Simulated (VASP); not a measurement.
# SmClF (P4/nmm) in VASP: single point with PBEsol

Aim: the single point of SmClF with PBEsol.

Everything below comes from runs of VASP 6.6.1. Logs are shortened: lines on timing, memory, paths and dates and some standing lists are left out, and cuts for length are marked.

### Step 1. The crystal as given

Symmetry: P4/nmm, No. 129, tetragonal system. Conventional cell: a = 3.652 Å, b = 3.652 Å, c = 8.926 Å, α = 90.00°, β = 90.00°, γ = 90.00°. Around Sm (site symmetry 4mm) lie 4 F at 2.51 Å and 4 Cl at 2.88 Å. Cl (site symmetry 4mm) is surrounded by 4 Sm at 2.88 Å. F (site symmetry -4m2) has 4 Sm at 2.51 Å and 4 F at 2.58 Å as nearest neighbours.

The cell comes from a database or a generator and needn't be the stable form of this composition.

### Step 2. Single point, PBEsol, collinear spin, ferromagnetic start

The input, run.py:

```python
from ase import Atoms
from ase.calculators.vasp import Vasp
from ase.dft.bandgap import bandgap

atoms = Atoms(
    ['Sm', 'Sm', 'Cl', 'Cl', 'F', 'F'],
    cell=[[3.652387, 0.0, 0.0], [0.0, 3.652387, 0.0], [0.0, 0.0, 8.926312]],
    scaled_positions=[[0.0, 0.5, 0.806771], [0.5, 0.0, 0.193229], [0.0, 0.5, 0.337144], [0.5, 0.0, 0.662856], [0.5, 0.5, 0.0], [0.0, 0.0, 0.0]],
    pbc=True,
)
atoms.set_initial_magnetic_moments([5.0, 5.0, 0.0, 0.0, 0.0, 0.0])
calc = Vasp(
    directory='calc',
    xc='pbesol',
    pp='PBE',
    setups={'base': 'minimal'},
    prec='Accurate',
    encut=520,
    ediff=1e-07,
    ismear=0,
    sigma=0.02,
    lreal=False,
    lasph=True,
    nelm=150,
    algo='Fast',
    isif=2,
    lwave=False,
    lcharg=True,
    ispin=2,
    lorbit=11,
    lmaxmix=6,
    lelf=True,
    lvhar=True,
    kpts=[7, 7, 3],
    gamma=True,
)
atoms.calc = calc

print('energy (eV):', atoms.get_potential_energy())
print('free energy (eV):', atoms.get_potential_energy(force_consistent=True))
print('forces (eV/A):')
print(atoms.get_forces())
print('stress (eV/A^3, Voigt):', atoms.get_stress())
print('Fermi level (eV):', calc.get_fermi_level())
print('moment (muB):', atoms.get_magnetic_moment())
print('site moments (muB):', atoms.get_magnetic_moments())
gap, top, bottom = bandgap(calc)
print('band gap (eV):', gap, 'from (spin, k, band)', top, 'to', bottom)
```

Potentials or basis: VASP PAW PBE potentials, release 64 (Sm, Cl, F).

Started as:

```
$ python run.py
```

What it wrote:

```text
energy (eV): -44.90430646
free energy (eV): -44.90807082
forces (eV/A):
[[ 0.          0.          1.21121408]
 [ 0.          0.         -1.21121408]
 [ 0.         -0.         -0.07148074]
 [ 0.         -0.          0.07148074]
 [ 0.         -0.         -0.        ]
 [ 0.         -0.         -0.        ]]
stress (eV/A^3, Voigt): [-0.02461672 -0.02461672  0.04350092 -0.         -0.         -0.        ]
Fermi level (eV): 4.94885977
moment (muB): 11.9969374
site moments (muB): [ 5.629  5.629 -0.031 -0.031 -0.017 -0.017]
band gap (eV): 0.0 from (spin, k, band) (None, None, None) to (None, None, None)
```

OUTCAR:

```text
ENCUT = 520.000000
   EDIFF = 1.00e-07
   GGA = PS
   PREC = Accurate
   ISIF = 2
   ISMEAR = 0
   ISPIN = 2
   LORBIT = 11
   NELM = 150
   LASPH = .TRUE.
   LREAL = .FALSE.

 ion  position               nearest neighbor table
   1  0.000  0.500  0.807-   5 2.51   6 2.51   6 2.51   5 2.51   4 2.88   4 2.88   4 2.88   4 2.88

   2  0.500  0.000  0.193-   5 2.51   6 2.51   5 2.51   6 2.51   3 2.88   3 2.88   3 2.88   3 2.88

   3  0.000  0.500  0.337-   2 2.88   2 2.88   2 2.88   2 2.88
   4  0.500  0.000  0.663-   1 2.88   1 2.88   1 2.88   1 2.88
   5  0.500  0.500  0.000-   1 2.51   2 2.51   2 2.51   1 2.51
   6  0.000  0.000  0.000-   1 2.51   2 2.51   1 2.51   2 2.51

  LATTYP: Found a simple tetragonal cell.
 ALAT       =     3.6523870000
 C/A-ratio  =     2.4439666443

  Lattice vectors:

 A1 = (   3.6523870000,   0.0000000000,   0.0000000000)
 A2 = (   0.0000000000,   3.6523870000,   0.0000000000)
 A3 = (   0.0000000000,   0.0000000000,   8.9263120000)

Analysis of symmetry for initial positions (statically):
=====================================================================
 Subroutine PRICEL returns:
 Original cell was already a primitive cell.

 Routine SETGRP: Setting up the symmetry group for a
 simple tetragonal supercell.

 Subroutine GETGRP returns: Found 16 space group operations
 (whereof  8 operations were pure point group operations)
 out of a pool of 16 trial point group operations.

The static configuration has the point symmetry D_2d.
 The point group associated with its full space group is D_4h.

Analysis of symmetry for dynamics (positions and initial velocities):
=====================================================================
 Subroutine PRICEL returns:
 Original cell was already a primitive cell.

 Routine SETGRP: Setting up the symmetry group for a
 simple tetragonal supercell.

 Subroutine GETGRP returns: Found 16 space group operations
 (whereof  8 operations were pure point group operations)
 out of a pool of 16 trial point group operations.

The dynamic configuration has the point symmetry D_2d.
 The point group associated with its full space group is D_4h.

Analysis of structural, dynamic, and magnetic symmetry:
=====================================================================
 Subroutine PRICEL returns:
 Original cell was already a primitive cell.

 Routine SETGRP: Setting up the symmetry group for a
 simple tetragonal supercell.

 Subroutine GETGRP returns: Found 16 space group operations
 (whereof  8 operations were pure point group operations)
 out of a pool of 16 trial point group operations.

The overall configuration has the point symmetry D_2d.
 The point group associated with its full space group is D_4h.

 Subroutine INISYM returns: Found 16 space group operations
 (whereof  8 operations are pure point group operations),
 and found     1 'primitive' translations

[... 99 lines left out ...]
   EDIFFG = 0.1E-05   stopping-criterion for IOM
   NSW    =      0    number of steps for IOM
   IBRION =     -1    ionic relax: 0-MD 1-quasi-New 2-CG
   NFREE  =      0    steps in history (QN), initial steepest desc. (CG)
   ISIF   =      2    stress and relaxation
   ISYM   =      2    0-nonsym 1-usesym 2-fastsym
   POTIM  = 0.5000    time-step for ionic-motion
   TEBEG  =    0.0;   TEEND  =   0.0 temperature during run
   PSTRESS=    0.0 pullay stress
   NELECT =      60.0000    total number of electrons
   NUPDOWN=      -1.0000    fix difference up-down
   EMIN   =  10.00;   EMAX   =-10.00  energy-range for DOS
   EFERMI =   0.00;   METHOD = LEGACY
   ISMEAR =     0;   SIGMA  =   0.02  broadening in eV -4-tet -1-fermi 0-gaus
   EFERMI_NEDOS =   21; number of points for ismear=-14 and -15
   IALGO  =     68    algorithm
   IMIX   =      4    mixing-type and parameters
     AMIX     =   0.40;   BMIX     =  1.00
     AMIX_MAG =   1.60;   BMIX_MAG =  1.00
  volume/ion in A,a.u.               =      19.85       133.93
  Fermi-wavevector in a.u.,A,eV,Ry     =   1.302717  2.461778 23.090056  1.697071
  Thomas-Fermi vector in A             =   2.433767
   LORBIT       =     11    0 simple, 1 ext, 2 COOP (PROOUT), +10 PAW based schemes
   GGA     = PS    functional components
   LHFCALC =     F    Hartree Fock is set to
   AEXX    =    0.0000 exact exchange contribution
   IVDW    =     0    specifies the selected vdW correction
   LEPSILON=     F    determine dielectric tensor
   LRPA    =     F    only Hartree local field effects (RPA)
 spin polarized calculation
 RMM-DIIS sequential band-by-band and
 Gauss-broadening in eV      SIGMA  =   0.02
  energy-cutoff  :      520.00
  volume of cell :      119.08
 maximum number of plane-waves:      3234
 NGX is ok and might be reduce to    28
   NGX = 13   NGY = 13   NGZ = 33

 number of electron      59.9999996 magnetization      11.9969374

 Free energy of the ion-electron system (eV)
  ---------------------------------------------------
  ext. energy  EPLUGINS =         0.00000000
  ---------------------------------------------------
  free energy    TOTEN  =       -44.90807082 eV

  energy without entropy =      -44.90054209  energy(sigma->0) =      -44.90430646

 E-fermi :   4.9489     XC(G=0):  -9.9446

 val. band max:        4.9486115185   @ k =   0.4286   0.0000   0.0000
 cond. band min:       4.9500169578   @ k =   0.2857   0.1429   0.0000
 fundamental gap:      0.0014054393
 Fermi energy:         4.9488597676

 spin component 1

 k-point     1 :       0.0000    0.0000    0.0000
  band No.  band energies     occupation
      1     -35.5167      1.00000
      2     -35.4987      1.00000
      3     -20.8621      1.00000
      4     -19.7995      1.00000
      5     -15.4157      1.00000
      6     -15.1232      1.00000
[... 869 lines left out ...]
     40       7.2412      0.00000
     41       7.9972      0.00000
 Fermi energy:         4.9488597676

 spin component 2

 k-point     1 :       0.0000    0.0000    0.0000
  band No.  band energies     occupation
      1     -32.8962      1.00000
      2     -32.8681      1.00000
      3     -20.8026      1.00000
      4     -19.8263      1.00000
      5     -13.8727      1.00000
      6     -13.7674      1.00000
[... 869 lines left out ...]
     40       8.8379      0.00000
     41       9.1892      0.00000

------------------------ aborting loop because EDIFF is reached ----------------------------------------

  FORCE on cell =-STRESS in cart. coord.  units (eV):
  Direction    XX          YY          ZZ          XY          YZ          ZX
  --------------------------------------------------------------------------------------
  -------------------------------------------------------------------------------------
  Total        2.9312688      2.9312688     -5.1799303      0.0000000      0.0000000      0.0000000
  in kB       39.4403345     39.4403345    -69.6961616      0.0000000      0.0000000      0.0000000
  external PRESSURE =       3.0615025 kB  Pullay stress =       0.0000000 kB

 VOLUME and BASIS-vectors are now :
 -----------------------------------------------------------------------------
  energy-cutoff  :      520.00
  volume of cell :      119.08
      direct lattice vectors                 reciprocal lattice vectors
     3.652387000  0.000000000  0.000000000     0.273793549  0.000000000  0.000000000
     0.000000000  3.652387000  0.000000000     0.000000000  0.273793549  0.000000000
     0.000000000  0.000000000  8.926312000     0.000000000  0.000000000  0.112028349

 POSITION                                       TOTAL-FORCE (eV/Angst)
 -----------------------------------------------------------------------------------
      0.00000      1.82619      7.20149         0.000000      0.000000      1.211214
      1.82619      0.00000      1.72482         0.000000      0.000000     -1.211214
      0.00000      1.82619      3.00945         0.000000     -0.000000     -0.071481
      1.82619      0.00000      5.91686         0.000000     -0.000000      0.071481
      1.82619      1.82619      0.00000         0.000000     -0.000000     -0.000000
      0.00000      0.00000      0.00000         0.000000     -0.000000     -0.000000
 -----------------------------------------------------------------------------------
    total drift:                               -0.000000      0.000000      0.000000

  FREE ENERGIE OF THE ION-ELECTRON SYSTEM (eV)
  ---------------------------------------------------
  free  energy   TOTEN  =       -44.9080708187 eV

  energy  without entropy=      -44.9005420934  energy(sigma->0) =      -44.90430646

 total charge

# of ion       s       p       d       f       tot
--------------------------------------------------
    1        2.012   5.670   0.296   5.696  13.674
    2        2.012   5.670   0.296   5.696  13.674
    3        1.583   3.539   0.000   0.000   5.123
    4        1.583   3.539   0.000   0.000   5.123
    5        1.733   4.352   0.000   0.000   6.086
    6        1.733   4.352   0.000   0.000   6.086
--------------------------------------------------
tot         10.657  27.123   0.593  11.391  49.764

 magnetization (x)

# of ion       s       p       d       f       tot
--------------------------------------------------
    1       -0.017  -0.087   0.086   5.647   5.629
    2       -0.017  -0.087   0.086   5.647   5.629
    3       -0.002  -0.029   0.000   0.000  -0.031
    4       -0.002  -0.029   0.000   0.000  -0.031
    5       -0.001  -0.017   0.000   0.000  -0.017
    6       -0.001  -0.017   0.000   0.000  -0.017
--------------------------------------------------
tot         -0.038  -0.266   0.171  11.295  11.162
```

INCAR:

```text
ENCUT = 520.000000
SIGMA = 0.020000
EDIFF = 1.00e-07
ALGO = Fast
GGA = PS
PREC = Accurate
ISIF = 2
ISMEAR = 0
ISPIN = 2
LMAXMIX = 6
LORBIT = 11
NELM = 150
LASPH = .TRUE.
LCHARG = .TRUE.
LELF = .TRUE.
LVHAR = .TRUE.
LWAVE = .FALSE.
LREAL = .FALSE.
MAGMOM = 2*5.0000 4*0.0000
```

Wall time 24 min (1 thread of Intel Xeon Platinum 8559C (Emerald Rapids), shared host); peak memory 0.37 GiB.

What came out:

| Quantity | Value |
| --- | --- |
| Free energy | -44.9081 eV |
| Pressure | 0.3 GPa |
| Largest force | 1.211 eV/Å |
| Band gap on the k mesh | none (metal or under the smearing width) |
| Net moment | 12.00 μB per cell |
| Site moments | Sm +5.63; Cl -0.03; F -0.02 μB |
| Valence electrons inside the program's atomic spheres | Sm 13.67; Cl 5.12; F 6.09 |

Forces on the atoms (eV/Å):
```
Sm   0.000  0.000  1.211
Sm   0.000  0.000 -1.211
Cl   0.000  0.000 -0.071
Cl   0.000  0.000  0.071
F    0.000  0.000  0.000
F    0.000  0.000  0.000
```

Caveat: the magnetic or orbital state may not be the lowest; the PAW data sets were made with another functional, which shifts forces and pressure a little; spin-orbit coupling is left out, which moves the levels of the heavy elements; this functional lacks dispersion, which binds the layers, so the pressure and a relaxed spacing across them are unreliable; without U or exact exchange the f levels are misplaced, which can close gaps and shift moments and volumes.
